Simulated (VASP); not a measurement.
# KHgF3 (Cmmm) in VASP: further runs, part 2 of 2

VASP 6.6.1.

### Step 3. Single point, r2SCAN (16.24 Å³/atom)

This run uses another cell than the first one, of 16.24 Å³/atom.

Contents of POSCAR:

```
KHgF3
1.0
    3.0611265705     -3.0620786916      0.0000000000
    3.0611265705      3.0620786916      0.0000000000
    0.0000000000      0.0000000000      4.3307284580
K Hg F
1 1 3
Direct
    0.0000000000      0.0000000000      0.5000000000
    0.5000000000      0.5000000000      0.0000000000
    0.5000000000      0.5000000000      0.5000000000
    0.5000000000      0.0000000000      0.0000000000
    0.0000000000      0.5000000000      0.0000000000
```

Contents of INCAR.step1:

```
PREC = Accurate
ENCUT = 520
ISMEAR = 0
SIGMA = 0.02
LREAL = F
LASPH = T
NELM = 60
NBANDS = 29
GGA = PE
ALGO = Normal
EDIFF = 1E-4
LWAVE = T
LCHARG = F
```

Contents of INCAR.step2:

```
PREC = Accurate
ENCUT = 520
EDIFF = 1E-6
ISMEAR = 0
SIGMA = 0.02
LREAL = F
LASPH = T
NELM = 60
ALGO = Normal
ISIF = 2
LWAVE = F
LCHARG = F
METAGGA = R2SCAN
LMIXTAU = T
NBANDS = 29
ISTART = 1
```

Contents of KPOINTS:

```
Automatic mesh
0
Gamma
  6 6 6
```

Potentials or basis: VASP PAW PBE potentials, release 64 (K_sv, Hg, F).

Run with:

```bash
cat potpaw_PBE.64/K_sv/POTCAR potpaw_PBE.64/Hg/POTCAR potpaw_PBE.64/F/POTCAR > POTCAR
cp INCAR.step1 INCAR
mpirun -np 1 vasp_std > vasp.out
cp INCAR.step2 INCAR
mpirun -np 1 vasp_std > vasp.out
```

OUTCAR:

```text
PREC = Accurate
   ENCUT = 520
   EDIFF = 1E-6
   ISMEAR = 0
   LREAL = F
   LASPH = T
   NELM = 60
   ISIF = 2
   METAGGA = R2SCAN
   ISTART = 1

 ion  position               nearest neighbor table
   1  0.000  0.000  0.500-   2 3.75   2 3.75   2 3.75   2 3.75   2 3.75   2 3.75   2 3.75   2 3.75

   2  0.500  0.500  0.000-   4 2.16   5 2.16   4 2.16   5 2.16   3 2.17   3 2.17   1 3.75   1 3.75
                             1 3.75   1 3.75   1 3.75   1 3.75   1 3.75   1 3.75
   3  0.500  0.500  0.500-   2 2.17   2 2.17
[... 975 lines left out ...]
  --------------------------------------------------------------------------------------
  -------------------------------------------------------------------------------------
  Total        5.8676128      5.8679203      5.8535557      0.0000000      0.0000000      0.0000000
  in kB      115.7933049    115.7993717    115.5158969      0.0000000      0.0000000      0.0000000
  external PRESSURE =     115.7028578 kB  Pullay stress =       0.0000000 kB

 VOLUME and BASIS-vectors are now :
 -----------------------------------------------------------------------------
  energy-cutoff  :      520.00
  volume of cell :       81.19
      direct lattice vectors                 reciprocal lattice vectors
     3.061126570 -3.062078692  0.000000000     0.163338558 -0.163287770  0.000000000
     3.061126570  3.062078692  0.000000000     0.163338558  0.163287770  0.000000000
     0.000000000  0.000000000  4.330728458     0.000000000  0.000000000  0.230908035

 POSITION                                       TOTAL-FORCE (eV/Angst)
 -----------------------------------------------------------------------------------
      0.00000      0.00000      2.16536        -0.000000      0.000000      0.000000
      3.06113      0.00000      0.00000         0.000000      0.000000      0.000000
      3.06113      0.00000      2.16536        -0.000000     -0.000000      0.000000
      1.53056     -1.53104      0.00000        -0.000000     -0.000000      0.000000
      1.53056      1.53104      0.00000        -0.000000      0.000000      0.000000
 -----------------------------------------------------------------------------------
    total drift:                                0.000000     -0.000000     -0.000000

  FREE ENERGIE OF THE ION-ELECTRON SYSTEM (eV)
  ---------------------------------------------------
  free  energy   TOTEN  =       -74.7802797330 eV

  energy  without entropy=      -74.7802797330  energy(sigma->0) =      -74.78027973
```

OUTCAR.step1:

```text
PREC = Accurate
   ENCUT = 520
   ISMEAR = 0
   LREAL = F
[... 1004 lines left out ...]
      3.06113      0.00000      0.00000         0.000000      0.000000      0.000000
      3.06113      0.00000      2.16536        -0.000000      0.000000      0.000000
      1.53056     -1.53104      0.00000        -0.000000     -0.000000      0.000000
      1.53056      1.53104      0.00000        -0.000000     -0.000000      0.000000
 -----------------------------------------------------------------------------------
    total drift:                               -0.000000     -0.000000     -0.000000

  FREE ENERGIE OF THE ION-ELECTRON SYSTEM (eV)
  ---------------------------------------------------
  free  energy   TOTEN  =       -15.6762094965 eV

  energy  without entropy=      -15.6762094965  energy(sigma->0) =      -15.67620950
```

OSZICAR.step1:

```text
N       E                     dE             d eps       ncg     rms          rms(c)
DAV:   1     0.358677228559E+03    0.35868E+03   -0.22892E+04  3016   0.141E+03
DAV:   2     0.404092920449E+01   -0.35464E+03   -0.34322E+03  3420   0.389E+02
DAV:   3    -0.173250980886E+02   -0.21366E+02   -0.21242E+02  4033   0.960E+01
DAV:   4    -0.182074705330E+02   -0.88237E+00   -0.88054E+00  4802   0.111E+01
DAV:   5    -0.182109644819E+02   -0.34939E-02   -0.34938E-02  3662   0.711E-01    0.186E+01
DAV:   6    -0.157094154468E+02    0.25015E+01   -0.87278E+00  3776   0.269E+01    0.137E+01
DAV:   7    -0.157013810769E+02    0.80344E-02   -0.74507E-01  3355   0.647E+00    0.871E+00
DAV:   8    -0.156856667732E+02    0.15714E-01   -0.18654E-01  3464   0.343E+00    0.134E+00
DAV:   9    -0.156754075846E+02    0.10259E-01   -0.45422E-02  3834   0.186E+00    0.138E-01
DAV:  10    -0.156761304527E+02   -0.72287E-03   -0.31639E-03  3402   0.506E-01    0.106E-01
DAV:  11    -0.156762094965E+02   -0.79044E-04   -0.12932E-04  2925   0.887E-02
   1 F= -.15676209E+02 E0= -.15676209E+02  d E =-.158072E-26
```

Wall time 1.8 min (1 thread of Intel Xeon 6975P-C (Granite Rapids), shared host); peak memory 0.27 GiB.

What came out:

| Quantity | Value |
| --- | --- |
| Free energy | -74.7803 eV |
| Pressure | 11.6 GPa |
| Band gap on the k mesh | 0.86 eV (least direct gap 4.43 eV) |

Caveat: the cell stands under pressure; the PAW data sets were made with another functional, which shifts forces and pressure a little; spin-orbit coupling is left out, which moves the levels of the heavy elements. A k mesh can miss the band edges.

### Step 4. Single point, r2SCAN (16.79 Å³/atom)

This run uses another cell than the first one, of 16.79 Å³/atom.

POSCAR, as its differences from that of step 3:

```diff
@@ -2,5 +2,5 @@
 1.0
-    3.0611265705     -3.0620786916      0.0000000000
-    3.0611265705      3.0620786916      0.0000000000
-    0.0000000000      0.0000000000      4.3307284580
+    3.0955241301     -3.0964869501      0.0000000000
+    3.0955241301      3.0964869501      0.0000000000
+    0.0000000000      0.0000000000      4.3793924015
 K Hg F
```

Contents of INCAR.step1:

```
SYSTEM = KHgF3
PREC = Accurate
ENCUT = 520
ISMEAR = 0
SIGMA = 0.02
LREAL = .FALSE.
LASPH = .TRUE.
NELM = 100
NBANDS = 29
GGA = PE
ALGO = Normal
EDIFF = 1E-4
LWAVE = .TRUE.
LCHARG = .FALSE.
```

Contents of INCAR.step2:

```
SYSTEM = KHgF3
PREC = Accurate
ENCUT = 520
EDIFF = 1E-7
ISMEAR = 0
SIGMA = 0.02
LREAL = .FALSE.
LASPH = .TRUE.
NELM = 100
ALGO = Normal
ISIF = 2
LWAVE = .FALSE.
LCHARG = .TRUE.
METAGGA = R2SCAN
LMIXTAU = .TRUE.
LELF = .TRUE.
LVHAR = .TRUE.
NBANDS = 29
ISTART = 1
```

Contents of KPOINTS:

```
regular mesh
0
G
  6 6 6
  0 0 0
```

Potentials or basis: VASP PAW PBE potentials, release 64 (K_sv, Hg, F).

Run with:

```bash
cat potpaw_PBE.64/K_sv/POTCAR potpaw_PBE.64/Hg/POTCAR potpaw_PBE.64/F/POTCAR > POTCAR
cp INCAR.step1 INCAR
mpirun -np 1 vasp_std > vasp.out
cp INCAR.step2 INCAR
mpirun -np 1 vasp_std > vasp.out
```

OUTCAR:

```text
SYSTEM = KHgF3
   PREC = Accurate
   ENCUT = 520
   EDIFF = 1E-7
   ISMEAR = 0
   LREAL = .FALSE.
   LASPH = .TRUE.
   NELM = 100
   ISIF = 2
   METAGGA = R2SCAN
   ISTART = 1

 ion  position               nearest neighbor table
   1  0.000  0.000  0.500-   2 3.79   2 3.79   2 3.79   2 3.79   2 3.79   2 3.79   2 3.79   2 3.79

   2  0.500  0.500  0.000-   4 2.19   5 2.19   4 2.19   5 2.19   3 2.19   3 2.19   1 3.79   1 3.79
                             1 3.79   1 3.79   1 3.79   1 3.79   1 3.79   1 3.79
   3  0.500  0.500  0.500-   2 2.19   2 2.19
   4  0.500  0.000  0.000-   2 2.19   2 2.19
   5  0.000  0.500  0.000-   2 2.19   2 2.19

  LATTYP: Found a base centered orthorhombic cell.
 ALAT       =     6.1910482602
 B/A-ratio  =     1.0003110362
 C/A-ratio  =     0.7073749416

  Lattice vectors:

 A1 = (   3.0955241301,  -3.0964869501,   0.0000000000)
 A2 = (   3.0955241301,   3.0964869501,   0.0000000000)
 A3 = (   0.0000000000,   0.0000000000,   4.3793924015)

Analysis of symmetry for initial positions (statically):
[... 178 lines left out ...]
  energy without entropy =      -74.95377854  energy(sigma->0) =      -74.95377854

 E-fermi :   0.0341     XC(G=0):  -9.6539

 val. band max:       -0.1007565581   @ k =   0.5000   0.5000   0.5000
 cond. band min:       0.8109332357   @ k =   0.0000   0.0000   0.0000
 fundamental gap:      0.9116897938
 Fermi energy:         0.0341071365

 k-point     1 :       0.0000    0.0000    0.0000
  band No.  band energies     occupation
      1     -30.4729      2.00000
      2     -24.0466      2.00000
      3     -23.7522      2.00000
      4     -23.7503      2.00000
      5     -13.1669      2.00000
      6     -13.1668      2.00000
[... 757 lines left out ...]
     28       9.7265      0.00000
     29      10.5065      0.00000

 [... further k-points ...]

------------------------ aborting loop because EDIFF is reached ----------------------------------------

  FORCE on cell =-STRESS in cart. coord.  units (eV):
  Direction    XX          YY          ZZ          XY          YZ          ZX
  --------------------------------------------------------------------------------------
  -------------------------------------------------------------------------------------
  Total        4.2012860      4.2008213      4.1881014      0.0000000      0.0000000      0.0000000
  in kB       80.1762108     80.1673425     79.9245993      0.0000000      0.0000000      0.0000000
  external PRESSURE =      80.0893842 kB  Pullay stress =       0.0000000 kB

 VOLUME and BASIS-vectors are now :
 -----------------------------------------------------------------------------
  energy-cutoff  :      520.00
  volume of cell :       83.96
      direct lattice vectors                 reciprocal lattice vectors
     3.095524130 -3.096486950  0.000000000     0.161523535 -0.161473311  0.000000000
     3.095524130  3.096486950  0.000000000     0.161523535  0.161473311  0.000000000
     0.000000000  0.000000000  4.379392401     0.000000000  0.000000000  0.228342178

 POSITION                                       TOTAL-FORCE (eV/Angst)
 -----------------------------------------------------------------------------------
      0.00000      0.00000      2.18970         0.000000      0.000000      0.000000
      3.09552      0.00000      0.00000         0.000000      0.000000      0.000000
      3.09552      0.00000      2.18970        -0.000000      0.000000      0.000000
      1.54776     -1.54824      0.00000         0.000000     -0.000000      0.000000
      1.54776      1.54824      0.00000         0.000000      0.000000      0.000000
 -----------------------------------------------------------------------------------
    total drift:                                0.000000      0.000000     -0.000000

  FREE ENERGIE OF THE ION-ELECTRON SYSTEM (eV)
  ---------------------------------------------------
  free  energy   TOTEN  =       -74.9537785444 eV

  energy  without entropy=      -74.9537785444  energy(sigma->0) =      -74.95377854
```

OUTCAR.step1:

```text
SYSTEM = KHgF3
   PREC = Accurate
   ENCUT = 520
   ISMEAR = 0
   LREAL = .FALSE.
   LASPH = .TRUE.
[... 1005 lines left out ...]
      3.09552      0.00000      2.18970         0.000000     -0.000000      0.000000
      1.54776     -1.54824      0.00000        -0.000000      0.000000      0.000000
      1.54776      1.54824      0.00000        -0.000000      0.000000      0.000000
 -----------------------------------------------------------------------------------
    total drift:                                0.000000      0.000000     -0.000000

  FREE ENERGIE OF THE ION-ELECTRON SYSTEM (eV)
  ---------------------------------------------------
  free  energy   TOTEN  =       -15.9004977859 eV

  energy  without entropy=      -15.9004977859  energy(sigma->0) =      -15.90049779
```

OSZICAR.step1:

```text
N       E                     dE             d eps       ncg     rms          rms(c)
DAV:   1     0.363333228456E+03    0.36333E+03   -0.22896E+04  3016   0.141E+03
DAV:   2     0.481945865365E+01   -0.35851E+03   -0.34538E+03  3430   0.387E+02
DAV:   3    -0.175777202370E+02   -0.22397E+02   -0.22264E+02  3997   0.977E+01
DAV:   4    -0.184906632670E+02   -0.91294E+00   -0.91108E+00  4787   0.114E+01
DAV:   5    -0.184950006524E+02   -0.43374E-02   -0.43372E-02  3662   0.743E-01    0.172E+01
DAV:   6    -0.159410621847E+02    0.25539E+01   -0.89978E+00  3806   0.271E+01    0.127E+01
DAV:   7    -0.159294805558E+02    0.11582E-01   -0.75464E-01  3328   0.646E+00    0.822E+00
DAV:   8    -0.159106735149E+02    0.18807E-01   -0.20428E-01  3452   0.355E+00    0.126E+00
DAV:   9    -0.158996924189E+02    0.10981E-01   -0.48419E-02  3794   0.186E+00    0.133E-01
DAV:  10    -0.159004164812E+02   -0.72406E-03   -0.33406E-03  3463   0.545E-01    0.124E-01
DAV:  11    -0.159004977859E+02   -0.81305E-04   -0.13816E-04  2989   0.988E-02
   1 F= -.15900498E+02 E0= -.15900498E+02  d E =-.270475E-34
```

It took 4.5 min on 1 thread of Intel Xeon 6975P-C (Granite Rapids), shared host; peak memory 0.3 GiB.

What came out:

- Free energy: -74.9538 eV
- Pressure: 8.0 GPa
- Band gap on the k mesh: 0.91 eV (least direct gap 4.34 eV)

Caveat: the cell stands under pressure; the PAW data sets were made with another functional, which shifts forces and pressure a little; spin-orbit coupling is left out, which moves the levels of the heavy elements. A k mesh can miss the band edges.

### Step 5. Overview

```tsv
cell	k mesh	smearing	gap on the mesh (eV)	pressure (GPa)
a = 4.412, b = 4.412, c = 4.405 Å, angles 90.0, 90.0, 90.7°, 5 atoms	4 × 4 × 4	gaussian 0.1 eV	0.93	6.0
a = 4.330, b = 4.330, c = 4.331 Å, 5 atoms	6 × 6 × 6	gaussian 0.02 eV	0.86	11.6
a = 4.378, b = 4.378, c = 4.379 Å, 5 atoms	6 × 6 × 6	gaussian 0.02 eV	0.91	8.0
```

Alike in all rows: task single point; level r2SCAN; potentials or basis VASP PAW PBE potentials, release 64 (K_sv, Hg, F); no spin polarisation; cutoff (eV) 520.

Caveats: the cell stands under pressure; the PAW data sets were made with another functional, which shifts forces and pressure a little; spin-orbit coupling is left out, which moves the levels of the heavy elements.

Absolute energies hang on the potentials; compare differences alone.
